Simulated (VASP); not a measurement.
# Mg2Sn (Fm-3m) in VASP: single point with r2SCAN

Aim: the single point of Mg2Sn with r2SCAN.

Program: VASP 6.6.1. These are calculated values, not measurements. Logs are shortened: lines on timing, memory, paths and dates and some standing lists are left out, and cuts for length are marked.

### 1 The cell of the first run

Symmetry: Fm-3m, No. 225, cubic system. Conventional cell: a = 6.765 Å, b = 6.765 Å, c = 6.765 Å, α = 90.00°, β = 90.00°, γ = 90.00°. Within 3.9 Å of Mg (site symmetry -43m) lie 4 Sn at 2.93 Å and 6 Mg at 3.38 Å. Sn (site symmetry m-3m) has 8 Mg at 2.93 Å within 3.9 Å.

### 2 Single point, r2SCAN

POSCAR

```
Mg2Sn
1.0
    0.0000000000      3.3825000000      3.3825000000
    3.3825000000      0.0000000000      3.3825000000
    3.3825000000      3.3825000000      0.0000000000
Mg Sn
2 1
Direct
    0.2500000000      0.2500000000      0.2500000000
    0.7500000000      0.7500000000      0.7500000000
    0.0000000000      0.0000000000      0.0000000000
```

INCAR.step1

```
ALGO = Normal ; EDIFF = 1E-5
ENCUT = 660 ; GGA = PE
GGA_COMPAT = False ; ISMEAR = 0
LASPH = True ; LCHARG = False
LREAL = False ; LWAVE = True
NBANDS = 16 ; NELM = 120
PREC = Accurate ; SIGMA = 0.02
```

INCAR.step2

```
ALGO = Normal ; EDIFF = 1E-6
ENCUT = 660 ; GGA_COMPAT = False
ISIF = 2 ; ISMEAR = 0
ISTART = 1 ; LASPH = True
LCHARG = True ; LELF = True
LMIXTAU = True ; LREAL = False
LVHAR = True ; LWAVE = False
METAGGA = R2SCAN ; NBANDS = 16
NELM = 120 ; PREC = Accurate
SIGMA = 0.02
```

KPOINTS

```
k-points
0
Gamma
  6 6 6
```

Potentials or basis: VASP PAW PBE potentials, release 64 (Mg, Sn_d).

Command:

```
$ cat potpaw_PBE.64/Mg/POTCAR potpaw_PBE.64/Sn_d/POTCAR > POTCAR
$ cp INCAR.step1 INCAR
$ mpirun -np 1 vasp_std > vasp.out
$ cp INCAR.step2 INCAR
$ mpirun -np 1 vasp_std > vasp.out
```

OUTCAR:

```text
EDIFF = 1E-6
   ENCUT = 660
   ISIF = 2
   ISMEAR = 0
   ISTART = 1
   LASPH = True
   LREAL = False
   METAGGA = R2SCAN
   NELM = 120
   PREC = Accurate

 ion  position               nearest neighbor table
   1  0.250  0.250  0.250-   3 2.93   3 2.93   3 2.93   3 2.93   2 3.38   2 3.38   2 3.38   2 3.38
                             2 3.38   2 3.38
   2  0.750  0.750  0.750-   3 2.93   3 2.93   3 2.93   3 2.93   1 3.38   1 3.38   1 3.38   1 3.38
                             1 3.38   1 3.38
   3  0.000  0.000  0.000-   2 2.93   2 2.93   2 2.93   1 2.93   2 2.93   1 2.93   1 2.93   1 2.93

  LATTYP: Found a face centered cubic cell.
 ALAT       =     6.7650000000

  Lattice vectors:

 A1 = (   0.0000000000,   3.3825000000,   3.3825000000)
 A2 = (   3.3825000000,   0.0000000000,   3.3825000000)
 A3 = (   3.3825000000,   3.3825000000,   0.0000000000)

Analysis of symmetry for initial positions (statically):
=====================================================================
 Subroutine PRICEL returns:
 Original cell was already a primitive cell.

 Routine SETGRP: Setting up the symmetry group for a
 face centered cubic supercell.

 Subroutine GETGRP returns: Found 48 space group operations
 (whereof 48 operations were pure point group operations)
 out of a pool of 48 trial point group operations.

The static configuration has the point symmetry O_h .

Analysis of symmetry for dynamics (positions and initial velocities):
=====================================================================
 Subroutine PRICEL returns:
 Original cell was already a primitive cell.

 Routine SETGRP: Setting up the symmetry group for a
 face centered cubic supercell.

 Subroutine GETGRP returns: Found 48 space group operations
 (whereof 48 operations were pure point group operations)
 out of a pool of 48 trial point group operations.

The dynamic configuration has the point symmetry O_h .

 Subroutine INISYM returns: Found 48 space group operations
 (whereof 48 operations are pure point group operations),
 and found     1 'primitive' translations

----------------------------------------------------------------------------------------

                                     Primitive cell

  volume of cell :      77.4004

  direct lattice vectors                    reciprocal lattice vectors
     0.000000000  3.382500000  3.382500000    -0.147819660  0.147819660  0.147819660
     3.382500000  0.000000000  3.382500000     0.147819660 -0.147819660  0.147819660
     3.382500000  3.382500000  0.000000000     0.147819660  0.147819660 -0.147819660

  length of vectors
     4.783577375  4.783577375  4.783577375     0.256031162  0.256031162  0.256031162

  position of ions in fractional coordinates (direct lattice)
     0.250000000  0.250000000  0.250000000
     0.750000000  0.750000000  0.750000000
     0.000000000  0.000000000  0.000000000

  ion indices of the primitive-cell ions
   primitive index   ion index
                 1           1
                 2           2
                 3           3

----------------------------------------------------------------------------------------

 KPOINTS: k-points

Automatic generation of k-mesh.
 Grid dimensions read from file:
 generate k-points for:    6    6    6

 Generating k-lattice:

  Cartesian coordinates                     Fractional coordinates (reciprocal lattice)
    -0.024636610  0.024636610  0.024636610     0.166666667  0.000000000  0.000000000
     0.024636610 -0.024636610  0.024636610     0.000000000  0.166666667  0.000000000
     0.024636610  0.024636610 -0.024636610     0.000000000  0.000000000  0.166666667

  Length of vectors
     0.042671860  0.042671860  0.042671860

  Shift w.r.t. Gamma in fractional coordinates (k-lattice)
     0.000000000  0.000000000  0.000000000

 Subroutine IBZKPT returns following result:
 ===========================================

 Found     16 irreducible k-points:

 Following reciprocal coordinates:
            Coordinates               Weight
  0.000000  0.000000  0.000000      1.000000
  0.166667  0.000000  0.000000      8.000000
  0.333333  0.000000  0.000000      8.000000
  0.500000  0.000000  0.000000      4.000000
  0.166667  0.166667  0.000000      6.000000
  0.333333  0.166667  0.000000     24.000000
[... 8 lines left out ...]
 -0.333333  0.333333  0.166667     24.000000
 -0.333333  0.500000  0.166667     12.000000
   k-points           NKPTS =     16   k-points in BZ     NKDIM =     16   number of bands    NBANDS=     16
   number of dos      NEDOS =    301   number of ions     NIONS =      3
   total plane-waves  NPLWV =  64000
   dimension x,y,z NGX =    40 NGY =   40 NGZ =   40
   dimension x,y,z NGXF=    80 NGYF=   80 NGZF=   80
   ions per type =               2   1
   NGX,Y,Z   is equivalent  to a cutoff of  13.90, 13.90, 13.90 a.u.
   NGXF,Y,Z  is equivalent  to a cutoff of  27.80, 27.80, 27.80 a.u.
 SYSTEM =  unknown system
   PREC   = accura    normal or accurate (medium, high low for compatibility)
   ISTART =      1    job   : 0-new  1-cont  2-samecut
   ICHARG =      0    charge: 1-file 2-atom 10-const
   ISPIN  =      1    spin polarized calculation?
   LNONCOLLINEAR =      F non collinear calculations
   LSORBIT =      F    spin-orbit coupling
   LASPH  =      T    aspherical Exc in radial PAW
   ENCUT  =  660.0 eV  48.51 Ry    6.96 a.u.  10.02 10.02 10.02*2*pi/ulx,y,z
   NELM   =    120;   NELMIN=  2; NELMDL=  0     # of ELM steps
   EDIFF  = 0.1E-05   stopping-criterion for ELM
   LREAL  =      F    real-space projection
[... 7 lines left out ...]
   TEBEG  =    0.0;   TEEND  =   0.0 temperature during run
   PSTRESS=    0.0 pullay stress
   NELECT =      18.0000    total number of electrons
   NUPDOWN=      -1.0000    fix difference up-down
   EMIN   =  10.00;   EMAX   =-10.00  energy-range for DOS
   EFERMI =   0.00;   METHOD = LEGACY
   ISMEAR =     0;   SIGMA  =   0.02  broadening in eV -4-tet -1-fermi 0-gaus
   EFERMI_NEDOS =   21; number of points for ismear=-14 and -15
   IALGO  =     38    algorithm
   IMIX   =      4    mixing-type and parameters
     AMIX     =   0.40;   BMIX     =  1.00
     AMIX_MAG =   1.60;   BMIX_MAG =  1.00
  volume/ion in A,a.u.               =      25.80       174.11
  Fermi-wavevector in a.u.,A,eV,Ry     =   1.006741  1.902465 13.789885  1.013528
  Thomas-Fermi vector in A             =   2.139503
   LORBIT       =      0    0 simple, 1 ext, 2 COOP (PROOUT), +10 PAW based schemes
   METAGGA = R2SCAN    functional components
   LHFCALC =     F    Hartree Fock is set to
   AEXX    =    0.0000 exact exchange contribution
   IVDW    =     0    specifies the selected vdW correction
   LEPSILON=     F    determine dielectric tensor
   LRPA    =     F    only Hartree local field effects (RPA)
 non-spin polarized calculation
 Gauss-broadening in eV      SIGMA  =   0.02
  energy-cutoff  :      660.00
  volume of cell :       77.40
 maximum number of plane-waves:      2998
   NGX = 21   NGY = 21   NGZ = 21

 number of electron      18.0000003 magnetization

 Free energy of the ion-electron system (eV)
  ---------------------------------------------------
  ext. energy  EPLUGINS =         0.00000000
  ---------------------------------------------------
  free energy    TOTEN  =       -33.80870250 eV

  energy without entropy =      -33.80870250  energy(sigma->0) =      -33.80870250

 E-fermi :   4.2668     XC(G=0):  -9.2854

 val. band max:        4.1823739119   @ k =   0.0000   0.0000   0.0000
 cond. band min:       4.3494540823   @ k =   0.5000   0.5000   0.0000
 fundamental gap:      0.1670801704
 Fermi energy:         4.2668237464

 k-point     1 :       0.0000    0.0000    0.0000
  band No.  band energies     occupation
      1     -17.2621      2.00000
      2     -17.2621      2.00000
      3     -17.2621      2.00000
      4     -17.2150      2.00000
      5     -17.2150      2.00000
      6      -5.2968      2.00000
[... 8 lines left out ...]
     15       9.9406      0.00000
     16       9.9406      0.00000

 k-point     2 :       0.1667    0.0000    0.0000
  band No.  band energies     occupation
      1     -17.2619      2.00000
      2     -17.2611      2.00000
      3     -17.2611      2.00000
      4     -17.2149      2.00000
      5     -17.2149      2.00000
      6      -5.0617      2.00000
[... 8 lines left out ...]
     15       8.9632      0.00000
     16       9.7948      0.00000

 k-point     3 :       0.3333    0.0000    0.0000
  band No.  band energies     occupation
      1     -17.2613      2.00000
      2     -17.2592      2.00000
      3     -17.2592      2.00000
      4     -17.2145      2.00000
      5     -17.2145      2.00000
      6      -4.4402      2.00000
[... 8 lines left out ...]
     15       9.8296      0.00000
     16      10.4865      0.00000

 k-point     4 :       0.5000    0.0000    0.0000
  band No.  band energies     occupation
      1     -17.2611      2.00000
      2     -17.2582      2.00000
      3     -17.2582      2.00000
      4     -17.2142      2.00000
      5     -17.2142      2.00000
      6      -3.9633      2.00000
[... 8 lines left out ...]
     15      11.6775      0.00000
     16      12.4811      0.00000
[... 172 lines left out ...]
 k-point    14 :       0.5000    0.3333    0.1667
  band No.  band energies     occupation
      1     -17.2623      2.00000
      2     -17.2579      2.00000
      3     -17.2562      2.00000
      4     -17.2159      2.00000
      5     -17.2130      2.00000
      6      -3.9419      2.00000
[... 8 lines left out ...]
     15      11.5662      0.00000
     16      12.4607      0.00000

 k-point    15 :      -0.3333    0.3333    0.1667
  band No.  band energies     occupation
      1     -17.2601      2.00000
      2     -17.2595      2.00000
      3     -17.2552      2.00000
      4     -17.2155      2.00000
      5     -17.2132      2.00000
      6      -3.5646      2.00000
[... 8 lines left out ...]
     15      12.1118      0.00000
     16      12.6861      0.00000

 k-point    16 :      -0.3333    0.5000    0.1667
  band No.  band energies     occupation
      1     -17.2629      2.00000
      2     -17.2570      2.00000
      3     -17.2540      2.00000
      4     -17.2165      2.00000
      5     -17.2123      2.00000
      6      -3.3979      2.00000
[... 8 lines left out ...]
     15      12.7750      0.00000
     16      13.0690      0.00000

------------------------ aborting loop because EDIFF is reached ----------------------------------------

  FORCE on cell =-STRESS in cart. coord.  units (eV):
  Direction    XX          YY          ZZ          XY          YZ          ZX
  --------------------------------------------------------------------------------------
  -------------------------------------------------------------------------------------
  Total       -0.1454568     -0.1454568     -0.1454568     -0.0000000     -0.0000000     -0.0000000
  in kB       -3.0109337     -3.0109337     -3.0109337     -0.0000000     -0.0000000     -0.0000000
  external PRESSURE =      -3.0109337 kB  Pullay stress =       0.0000000 kB

 VOLUME and BASIS-vectors are now :
 -----------------------------------------------------------------------------
  energy-cutoff  :      660.00
  volume of cell :       77.40
      direct lattice vectors                 reciprocal lattice vectors
     0.000000000  3.382500000  3.382500000    -0.147819660  0.147819660  0.147819660
     3.382500000  0.000000000  3.382500000     0.147819660 -0.147819660  0.147819660
     3.382500000  3.382500000  0.000000000     0.147819660  0.147819660 -0.147819660

 POSITION                                       TOTAL-FORCE (eV/Angst)
 -----------------------------------------------------------------------------------
      1.69125      1.69125      1.69125        -0.000000     -0.000000     -0.000000
      5.07375      5.07375      5.07375         0.000000     -0.000000      0.000000
      0.00000      0.00000      0.00000         0.000000      0.000000      0.000000
 -----------------------------------------------------------------------------------
    total drift:                               -0.000000      0.000000      0.000000

  FREE ENERGIE OF THE ION-ELECTRON SYSTEM (eV)
  ---------------------------------------------------
  free  energy   TOTEN  =       -33.8087024969 eV

  energy  without entropy=      -33.8087024969  energy(sigma->0) =      -33.80870250
```

It took 97 s on 1 thread of Intel Xeon Platinum 8488C (Sapphire Rapids), shared host; peak memory 0.27 GiB.

What came out:

- Free energy: -33.8087 eV
- Pressure: -0.3 GPa

Levels at points of the mesh, in eV from the Fermi level:
| k point | band 6 | band 7 | band 8 | band 9 | band 10 | band 11 | band 12 | band 13 |
| --- | --- | --- | --- | --- | --- | --- | --- | --- |
| (0.00, 0.00, 0.00) | -9.56 | -0.08 | -0.08 | -0.08 | 1.91 | 2.31 | 2.31 | 2.31 |
| (0.50, 0.00, 0.00) | -8.23 | -5.04 | -0.96 | -0.96 | 1.03 | 2.39 | 2.39 | 4.44 |
| (0.50, 0.50, 0.00) | -7.69 | -4.80 | -2.29 | -2.29 | 0.08 | 0.33 | 7.79 | 7.79 |

Caveat: the PAW data sets were made with another functional, which shifts forces and pressure a little; spin-orbit coupling is left out, which moves the levels of the heavy elements.
